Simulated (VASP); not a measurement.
# Ga16HN16 (a cell with a defect) in VASP: further runs

Ga16HN16 (a cell with a defect) is run at these levels: PBE; tasks: single point, relaxation of the atoms.

Program: VASP 6.6.1. These are calculated values, not measurements. Logs are shortened: lines on timing, memory, paths and dates and some standing lists are left out, and cuts for length are marked.

### Step 1. The cell of the first run

The cell holds a defect, 33 atoms: a = 6.437 Å, b = 6.437 Å, c = 10.487 Å, α = 90.00°, β = 90.00°, γ = 120.00°.

### Step 2. Single point, PBE

INCAR reads:

```
  ALGO = Normal
  EDIFF = 1E-6
  ENCUT = 520
  GGA = PE
  GGA_COMPAT = F
  ISIF = 2
  ISMEAR = -1
  LASPH = T
  LCHARG = F
  LREAL = Auto
  LWAVE = F
  NBANDS = 166
  NELECT = 290.0
  NELM = 120
  PREC = Accurate
  SIGMA = 0.01
```

KPOINTS reads:

```
Automatic mesh
0
Gamma
  2 2 2
  0.5 0.5 0.5
```

POSCAR reads:

```
Ga16HN16
1.0
    6.4372426918      0.0000000000      0.0000000000
   -3.2186213459      5.5748157015      0.0000000000
    0.0000000000      0.0000000000     10.4870679887
Ga N H
16 16 1
Direct
    0.3303455197      0.1660117031      0.2478378547
    0.1662350258      0.3356208420      0.5001672628
    0.3377558251      0.1663537345      0.7467612756
    0.1574208917      0.3150643703      1.0029068247
    0.3333834813      0.6678922862      0.2540255559
    0.1665163979      0.8347580047      0.4999976855
    0.3365432383      0.6656025160      0.7567806790
    0.1604511540      0.8408979902      1.0007451950
    0.8343516481      0.1667772631      0.2488650872
    0.6656273192      0.3355756712      0.4965606619
    0.8344820585      0.1674237471      0.7470847487
    0.6664846805      0.3346054150      0.9952134163
    0.8347892367      0.6702637003      0.2479122244
    0.6659515435      0.8353882078      0.5001436757
    0.8352517525      0.6636794560      0.7468011995
    0.6873853521      0.8444461103      1.0029568663
    0.3319333522      0.1675372396      0.4378468272
    0.1695920911      0.3427597291      0.1958165496
    0.3433607802      0.1701710184      0.9304593935
    0.1696196670      0.3342600398      0.6877539748
    0.3333386284      0.6681293154      0.4421914926
    0.1699012097      0.8309304008      0.1929189643
    0.3365017180      0.6663115057      0.9439530083
    0.1698761524      0.8319080855      0.6873017145
    0.8330668080      0.1685291806      0.4387844160
    0.6661770238      0.3347917423      0.1870226912
    0.8287489773      0.1736639445      0.9311653714
    0.6684656243      0.3330905554      0.6822723071
    0.8336913506      0.6692951615      0.4379638128
    0.6588095143      0.8316432015      0.1960967776
    0.8314570201      0.6576931049      0.9304597515
    0.6680907861      0.8325367497      0.6877502073
   -0.0014921688      0.0026055420      0.0652898188
```

Potentials or basis: VASP PAW PBE potentials, release 64 (Ga_d, N, H).

On the command line:

```sh
$ cat potpaw_PBE.64/Ga_d/POTCAR potpaw_PBE.64/N/POTCAR potpaw_PBE.64/H/POTCAR > POTCAR
$ mpirun -np 1 vasp_std > vasp.out
```

OUTCAR:

```text
EDIFF = 1E-6
   ENCUT = 520
   GGA = PE
   ISIF = 2
   ISMEAR = -1
   LASPH = T
   LREAL = Auto
   NELECT = 290.0
   NELM = 120
   PREC = Accurate

 ion  position               nearest neighbor table
   1  0.330  0.166  0.248-  22 1.96  18 1.96  26 1.98  17 1.99
   2  0.166  0.336  0.500-  21 1.95  25 1.97  20 1.97  17 1.97
   3  0.338  0.166  0.747-  19 1.93  28 1.96  24 1.97  20 1.97
   4  0.157  0.315  0.003-  33 1.86  27 1.99  19 2.00  18 2.03  23 2.05
   5  0.333  0.668  0.254-  18 1.91  30 1.91  22 1.93  21 1.97
   6  0.167  0.835  0.500-  21 1.96  24 1.96  29 1.97  17 1.97
   7  0.337  0.666  0.757-  23 1.96  20 1.98  32 1.99  24 1.99
   8  0.160  0.841  0.001-  31 1.98  19 1.98  22 2.02  23 2.04
   9  0.834  0.167  0.249-  30 1.95  18 1.95  26 1.98  25 1.99
  10  0.666  0.336  0.497-  28 1.95  29 1.96  17 1.96  25 1.96
  11  0.834  0.167  0.747-  27 1.93  32 1.97  20 1.97  28 1.97
  12  0.666  0.335  0.995-  27 1.92  31 1.93  19 1.93  26 2.01
  13  0.835  0.670  0.248-  22 1.96  30 1.96  26 1.98  29 1.99
  14  0.666  0.835  0.500-  21 1.95  25 1.97  32 1.97  29 1.97
  15  0.835  0.664  0.747-  31 1.93  28 1.96  24 1.97  32 1.97
  16  0.687  0.844  0.003-  33 1.85  27 1.99  31 2.00  30 2.03  23 2.05
  17  0.332  0.168  0.438-  10 1.96   6 1.97   2 1.97   1 1.99
  18  0.170  0.343  0.196-   5 1.91   9 1.95   1 1.96   4 2.03
  19  0.343  0.170  0.930-  12 1.93   3 1.93   8 1.98   4 2.00
  20  0.170  0.334  0.688-   2 1.97  11 1.97   3 1.97   7 1.98
  21  0.333  0.668  0.442-   2 1.95  14 1.95   6 1.96   5 1.97
  22  0.170  0.831  0.193-   5 1.93   1 1.96  13 1.96   8 2.02
[... 8 lines left out ...]
  31  0.831  0.658  0.930-  12 1.93  15 1.93   8 1.98  16 2.00
  32  0.668  0.833  0.688-  14 1.97  11 1.97  15 1.97   7 1.99
  33  0.999  0.003  0.065-  16 1.85   4 1.86

  LATTYP: Found a hexagonal cell.
 ALAT       =     6.4372426918
 C/A-ratio  =     1.6291242215

  Lattice vectors:

 A1 = (   6.4372426918,   0.0000000000,   0.0000000000)
 A2 = (  -3.2186213459,   5.5748157015,   0.0000000000)
 A3 = (   0.0000000000,   0.0000000000,  10.4870679887)

Analysis of symmetry for initial positions (statically):
=====================================================================
 Subroutine PRICEL returns:
 Original cell was already a primitive cell.

 Routine SETGRP: Setting up the symmetry group for a
 hexagonal supercell.

 Subroutine GETGRP returns: Found  1 space group operations
 (whereof  1 operations were pure point group operations)
 out of a pool of 24 trial point group operations.

The static configuration has the point symmetry C_1 .

Analysis of symmetry for dynamics (positions and initial velocities):
=====================================================================
 Subroutine PRICEL returns:
 Original cell was already a primitive cell.

 Routine SETGRP: Setting up the symmetry group for a
 hexagonal supercell.

 Subroutine GETGRP returns: Found  1 space group operations
 (whereof  1 operations were pure point group operations)
 out of a pool of 24 trial point group operations.

The dynamic configuration has the point symmetry C_1 .

 Subroutine INISYM returns: Found  1 space group operations
 (whereof  1 operations are pure point group operations),
 and found     1 'primitive' translations

----------------------------------------------------------------------------------------

                                     Primitive cell

  volume of cell :     376.3436

  direct lattice vectors                    reciprocal lattice vectors
     6.437242692  0.000000000  0.000000000     0.155346015  0.089689064  0.000000000
    -3.218621346  5.574815702  0.000000000     0.000000000  0.179378127  0.000000000
     0.000000000  0.000000000 10.487067989     0.000000000  0.000000000  0.095355537

  length of vectors
     6.437242692  6.437242692 10.487067989     0.179378127  0.179378127  0.095355537

  position of ions in fractional coordinates (direct lattice)
     0.330345520  0.166011703  0.247837855
     0.166235026  0.335620842  0.500167263
     0.337755825  0.166353734  0.746761276
     0.157420892  0.315064370  0.002906825
     0.333383481  0.667892286  0.254025556
     0.166516398  0.834758005  0.499997685
[... 25 lines left out ...]
     0.668090786  0.832536750  0.687750207
     0.998507831  0.002605542  0.065289819

  ion indices of the primitive-cell ions
   primitive index   ion index
                 1           1
                 2           2
                 3           3
                 4           4
                 5           5
                 6           6
[... 25 lines left out ...]
                32          32
                33          33

----------------------------------------------------------------------------------------

 KPOINTS: Automatic mesh

Automatic generation of k-mesh.
 Grid dimensions read from file:
 generate k-points for:    2    2    2

 Generating k-lattice:

[... 34 lines left out ...]
   dimension x,y,z NGXF=    96 NGYF=   96 NGZF=  160
   ions per type =              16  16   1
   NGX,Y,Z   is equivalent  to a cutoff of  12.40, 12.40, 12.68 a.u.
   NGXF,Y,Z  is equivalent  to a cutoff of  24.79, 24.79, 25.36 a.u.
 SYSTEM =  unknown system
   PREC   = accura    normal or accurate (medium, high low for compatibility)
   ISTART =      0    job   : 0-new  1-cont  2-samecut
   ICHARG =      2    charge: 1-file 2-atom 10-const
   ISPIN  =      1    spin polarized calculation?
   LNONCOLLINEAR =      F non collinear calculations
   LSORBIT =      F    spin-orbit coupling
   LASPH  =      T    aspherical Exc in radial PAW
   ENCUT  =  520.0 eV  38.22 Ry    6.18 a.u.  11.97 11.97 19.50*2*pi/ulx,y,z
   NELM   =    120;   NELMIN=  2; NELMDL= -5     # of ELM steps
   EDIFF  = 0.1E-05   stopping-criterion for ELM
   LREAL  =      T    real-space projection
   EDIFFG = 0.1E-04   stopping-criterion for IOM
   NSW    =      0    number of steps for IOM
   IBRION =     -1    ionic relax: 0-MD 1-quasi-New 2-CG
   NFREE  =      0    steps in history (QN), initial steepest desc. (CG)
   ISIF   =      2    stress and relaxation
   ISYM   =      2    0-nonsym 1-usesym 2-fastsym
   POTIM  = 0.5000    time-step for ionic-motion
   TEBEG  =    0.0;   TEEND  =   0.0 temperature during run
   PSTRESS=    0.0 pullay stress
   NELECT =     290.0000    total number of electrons
   NUPDOWN=      -1.0000    fix difference up-down
   EMIN   =  10.00;   EMAX   =-10.00  energy-range for DOS
   EFERMI =   0.00;   METHOD = LEGACY
   ISMEAR =    -1;   SIGMA  =   0.01  broadening in eV -4-tet -1-fermi 0-gaus
   EFERMI_NEDOS =   21; number of points for ismear=-14 and -15
   IALGO  =     38    algorithm
   IMIX   =      4    mixing-type and parameters
     AMIX     =   0.40;   BMIX     =  1.00
     AMIX_MAG =   1.60;   BMIX_MAG =  1.00
  volume/ion in A,a.u.               =      11.40        76.96
  Fermi-wavevector in a.u.,A,eV,Ry     =   1.500880  2.836252 30.649043  2.252641
  Thomas-Fermi vector in A             =   2.612323
   LORBIT       =      0    0 simple, 1 ext, 2 COOP (PROOUT), +10 PAW based schemes
   GGA     = PE    functional components
[... 5 lines left out ...]
 non-spin polarized calculation
  energy-cutoff  :      520.00
  volume of cell :      376.34
 maximum number of plane-waves:     10144
   NGX = 23   NGY = 23   NGZ = 39

 number of electron     289.9999965 magnetization

 Free energy of the ion-electron system (eV)
  ---------------------------------------------------
  ext. energy  EPLUGINS =         0.00000000
  ---------------------------------------------------
  free energy    TOTEN  =      -189.03914515 eV

  energy without entropy =     -189.03914515  energy(sigma->0) =     -189.03914515

 E-fermi :   6.5853     XC(G=0): -11.5951

 val. band max:        6.2814068761   @ k =  -0.2500   0.5000   0.2500
 cond. band min:       8.1643272407   @ k =  -0.2500   0.2500   0.2500
 fundamental gap:      1.8829203647
 Fermi energy:         6.5853493488

 k-point     1 :       0.2500    0.2500    0.2500
  band No.  band energies     occupation
      1     -10.3898      2.00000
      2     -10.1464      2.00000
      3     -10.1188      2.00000
      4     -10.1055      2.00000
      5      -9.9675      2.00000
      6      -9.9500      2.00000
[... 149 lines left out ...]
    156      10.9676      0.00000
    157      11.2017      0.00000
[... 1758 lines left out ...]
    156      10.3263      0.00000
    157      10.5065      0.00000
 [bands above 157 left out]

------------------------ aborting loop because EDIFF is reached ----------------------------------------

  FORCE on cell =-STRESS in cart. coord.  units (eV):
  Direction    XX          YY          ZZ          XY          YZ          ZX
  --------------------------------------------------------------------------------------
  -------------------------------------------------------------------------------------
  Total       13.7852465     14.0112849     17.4053818      0.1122612      0.0732528     -0.1140081
  in kB       58.6868282     59.6491232     74.0985409      0.4779206      0.3118533     -0.4853575
  external PRESSURE =      64.1448307 kB  Pullay stress =       0.0000000 kB

 VOLUME and BASIS-vectors are now :
 -----------------------------------------------------------------------------
  energy-cutoff  :      520.00
  volume of cell :      376.34
      direct lattice vectors                 reciprocal lattice vectors
     6.437242692  0.000000000  0.000000000     0.155346015  0.089689064  0.000000000
    -3.218621346  5.574815702  0.000000000     0.000000000  0.179378127  0.000000000
     0.000000000  0.000000000 10.487067989     0.000000000  0.000000000  0.095355537

 POSITION                                       TOTAL-FORCE (eV/Angst)
 -----------------------------------------------------------------------------------
      1.59219      0.92548      2.59909        -0.034649      0.043599      0.075811
     -0.01014      1.87102      5.24529         0.058068     -0.008336      0.058143
      1.63879      0.92739      7.83134        -0.054312      0.065609      0.029902
     -0.00072      1.75643      0.03048         0.038832      0.054168      0.019690
     -0.00362      3.72338      2.66398        -0.106696      0.071054      0.056867
     -1.61486      4.65362      5.24351         0.084436     -0.048084      0.046568
[... 25 lines left out ...]
      1.62104      4.64124      7.21248         0.004346      0.005495     -0.046761
      6.41925      0.01453      0.68470         0.054204     -0.029554      0.023669
 -----------------------------------------------------------------------------------
    total drift:                               -0.000145     -0.000802     -0.008665

  FREE ENERGIE OF THE ION-ELECTRON SYSTEM (eV)
  ---------------------------------------------------
  free  energy   TOTEN  =      -189.0391451536 eV

  energy  without entropy=     -189.0391451536  energy(sigma->0) =     -189.03914515
```

Run time: 32 min. Hardware: 1 thread of Intel Xeon Platinum 8259CL at 2.50GHz (Skylake/Cascade Lake), shared host; peak memory 0.72 GiB.

Results:

| Item | Value |
| --- | --- |
| Free energy | -189.0391 eV |
| Largest force | 0.260 eV/Å |

Forces on the atoms (eV/Å):
```
Ga  -0.035  0.044  0.076
Ga   0.058 -0.008  0.058
Ga  -0.054  0.066  0.030
Ga   0.039  0.054  0.020
Ga  -0.107  0.071  0.057
Ga   0.084 -0.048  0.047
Ga  -0.042  0.031  0.016
Ga   0.075 -0.034  0.115
Ga  -0.051  0.040  0.073
Ga   0.063 -0.033  0.080
Ga  -0.058  0.042  0.083
Ga   0.050 -0.025 -0.023
Ga  -0.044  0.029  0.084
Ga   0.038 -0.051  0.059
Ga  -0.077  0.023  0.023
Ga  -0.026 -0.039  0.029
N   -0.008  0.007 -0.068
N    0.096 -0.125 -0.204
N   -0.026  0.083  0.101
N   -0.011 -0.032 -0.046
N   -0.046  0.029  0.019
N    0.042 -0.017  0.004
N   -0.026 -0.009  0.003
N   -0.010 -0.002  0.010
N    0.007 -0.005 -0.115
N    0.013 -0.019 -0.084
N   -0.027 -0.007 -0.097
N   -0.001 -0.003 -0.119
N   -0.006  0.002 -0.076
N    0.127 -0.030 -0.224
N   -0.096 -0.010  0.094
N    0.004  0.005 -0.047
H    0.054 -0.030  0.024
```

Caveat: the k points lie up to 0.56 Å⁻¹ apart; the cell carries a net charge on a neutralising background, which shifts energy and pressure; the cell is charged against a uniform background, so pressure and absolute levels hang on convention.

### Step 3. Relaxation of the atoms, PBE

INCAR reads:

```
PREC = Accurate
ENCUT = 520
EDIFF = 1E-7
ISMEAR = 0
SIGMA = 0.01
LREAL = Auto
LASPH = True
NELM = 120
ALGO = Normal
ISIF = 2
LWAVE = False
LCHARG = False
GGA = PE
IBRION = 2
NSW = 100
EDIFFG = -0.03
NELECT = 288.0
GGA_COMPAT = False
NELMIN = 4
```

KPOINTS reads:

```
Automatic mesh
0
Gamma
  1 1 1
  0.25 0.25 0.25
```

POSCAR reads:

```
Ga16HN16
1.0
    6.4372426900      0.0000000000      0.0000000000
   -3.2186213500      5.5748157000      0.0000000000
    0.0000000000      0.0000000000     10.4870679900
Ga N H
16 16 1
Direct
    0.3333333300      0.1666666700      0.2495684300
    0.1666666700      0.3333333300      0.4995684300
    0.3333333300      0.1666666700      0.7495684300
    0.1666666700      0.3333333300      0.9995684300
    0.3333333300      0.6666666700      0.2495684300
    0.1666666700      0.8333333300      0.4995684300
    0.3333333300      0.6666666700      0.7495684300
    0.1666666700      0.8333333300      0.9995684300
    0.8333333300      0.1666666700      0.2495684300
    0.6666666700      0.3333333300      0.4995684300
    0.8333333300      0.1666666700      0.7495684300
    0.6666666700      0.3333333300      0.9995684300
    0.8333333300      0.6666666700      0.2495684300
    0.6666666700      0.8333333300      0.4995684300
    0.8333333300      0.6666666700      0.7495684300
    0.6666666700      0.8333333300      0.9995684300
    0.3333333300      0.1666666700      0.4379315700
    0.1666666700      0.3333333300      0.1879315700
    0.3333333300      0.1666666700      0.9379315700
    0.1666666700      0.3333333300      0.6879315700
    0.3333333300      0.6666666700      0.4379315700
    0.1666666700      0.8333333300      0.1879315700
    0.3333333300      0.6666666700      0.9379315700
    0.1666666700      0.8333333300      0.6879315700
    0.8333333300      0.1666666700      0.4379315700
    0.6666666700      0.3333333300      0.1879315700
    0.8333333300      0.1666666700      0.9379315700
    0.6666666700      0.3333333300      0.6879315700
    0.8333333300      0.6666666700      0.4379315700
    0.6666666700      0.8333333300      0.1879315700
    0.8333333300      0.6666666700      0.9379315700
    0.6666666700      0.8333333300      0.6879315700
    0.0000000000      0.0000000000      0.0937500000
```

Potentials or basis: VASP PAW PBE potentials, release 64 (Ga_d, N, H).

On the command line:

```sh
$ cat potpaw_PBE.64/Ga_d/POTCAR potpaw_PBE.64/N/POTCAR potpaw_PBE.64/H/POTCAR > POTCAR
$ mpirun -np 1 vasp_std > vasp.out
```

Run time: 55 min. Hardware: 1 thread of Intel Xeon Platinum 8259CL at 2.50GHz (Skylake/Cascade Lake), shared host; peak memory 0.51 GiB.

The run converged. Its results:

- Free energy: -205.5047 eV
- Energy gained by relaxing: 34.1 meV/atom
- Ionic steps: 22
- Largest force after relaxing: 0.029 eV/Å

Forces on the atoms (eV/Å):
```
Ga   0.006  0.003 -0.009
Ga   0.000  0.001  0.010
Ga  -0.008 -0.005 -0.004
Ga   0.000 -0.001 -0.007
Ga   0.000  0.000  0.006
Ga   0.001  0.000  0.010
Ga   0.000  0.000 -0.008
Ga  -0.001  0.000 -0.007
Ga  -0.006  0.003 -0.009
Ga   0.000  0.000  0.000
Ga   0.008 -0.005 -0.004
Ga   0.000  0.000 -0.001
Ga   0.000 -0.007 -0.009
Ga  -0.001  0.000  0.010
Ga   0.000  0.010 -0.004
Ga   0.001  0.000 -0.007
N    0.008  0.004  0.000
N    0.000  0.011  0.000
N    0.001  0.001  0.015
N    0.000  0.013 -0.007
N    0.000  0.000 -0.012
N    0.010 -0.006  0.000
N    0.000  0.000 -0.018
N    0.012 -0.007 -0.007
N   -0.008  0.004  0.000
N    0.000  0.000 -0.003
N   -0.001  0.001  0.015
N    0.000  0.000  0.010
N    0.000 -0.009  0.000
N   -0.010 -0.006  0.000
N    0.000 -0.001  0.015
N   -0.012 -0.007 -0.007
H    0.000  0.000  0.029
```

The path:
| step | energy change (eV) | largest force (eV/Å) | pressure (GPa) |
| --- | --- | --- | --- |
| 1 | 0.0000 | 1.0460 | -4.37 |
| 2 | -0.1862 | 1.0409 | -4.34 |
| 3 | -0.1948 | 0.9619 | -4.36 |
| 4 | -0.2954 | 1.1816 | -4.38 |
| 5 | -0.3987 | 1.5825 | -4.27 |
| 6 | -0.4365 | 1.5937 | -4.26 |
| 7 | -0.5359 | 1.5596 | -4.20 |
| 8 | -0.6352 | 1.2023 | -4.03 |
| 9 | -0.7394 | 1.0926 | -4.10 |
| 10 | -0.8968 | 0.7636 | -4.25 |
| 11 | -0.9004 | 0.7116 | -4.27 |
| 12 | -0.9854 | 0.5790 | -4.33 |
| 13 | -1.0381 | 0.4282 | -4.39 |
| 14 | -1.0818 | 0.3085 | -4.39 |
| 15 | -1.0960 | 0.2360 | -4.38 |
| 16 | -1.1109 | 0.1721 | -4.37 |
| 17 | -1.1163 | 0.1306 | -4.34 |
| 18 | -1.1229 | 0.0792 | -4.32 |
| 19 | -1.1235 | 0.0729 | -4.31 |
| 20 | -1.1253 | 0.0444 | -4.31 |
| 21 | -1.1253 | 0.0437 | -4.31 |
| 22 | -1.1260 | 0.0292 | -4.32 |

Final structure:
```xyz
33
Lattice="6.4372 0.0000 0.0000 -3.2186 5.5748 0.0000 0.0000 0.0000 10.4871" Properties=species:S:1:pos:R:3 pbc="T T T"
Ga    1.6746    0.9669    2.6582
Ga    0.0000    1.8606    5.2260
Ga    1.6091    0.9290    7.8204
Ga    0.0000    1.8521   10.3958
Ga    0.0000    3.7165    2.5917
Ga   -1.6073    4.6445    5.2260
Ga    0.0000    3.7165    7.8257
Ga   -1.6146    4.6488   10.3958
Ga    4.7626    0.9669    2.6582
Ga    3.2186    1.8583    5.2617
Ga    4.8281    0.9290    7.8204
Ga    3.2186    1.8583   10.4121
Ga    3.2186    3.6411    2.6582
Ga    1.6073    4.6445    5.2260
Ga    3.2186    3.7168    7.8204
Ga    1.6146    4.6488   10.3958
N     1.6156    0.9327    4.5902
N     0.0000    1.7686    1.9247
N     1.6115    0.9304    9.8008
N     0.0000    1.8609    7.1899
N     0.0000    3.7165    4.5400
N    -1.6870    4.6905    1.9247
N     0.0000    3.7165    9.8245
N    -1.6070    4.6443    7.1899
N     4.8217    0.9327    4.5902
N     3.2186    1.8583    1.9247
N     4.8257    0.9304    9.8008
N     3.2186    1.8583    7.2062
N     3.2186    3.7093    4.5902
N     1.6870    4.6905    1.9247
N     3.2186    3.7140    9.8008
N     1.6070    4.6443    7.1899
H     0.0000    0.0000    1.8327
```

Levels at points of the mesh, in eV from the Fermi level:
```tsv
k point	band 140	band 141	band 142	band 143	band 144	band 145	band 146	band 147	band 148	band 149
(0.25, 0.25, 0.25)	-0.61	-0.56	-0.55	-0.14	-0.08	3.26	4.49	5.06	5.22	5.44
```

Caveat: the k points lie up to 1.13 Å⁻¹ apart; the cell carries a net charge on a neutralising background, which shifts energy and pressure; the cell is charged against a uniform background, so pressure and absolute levels hang on convention.
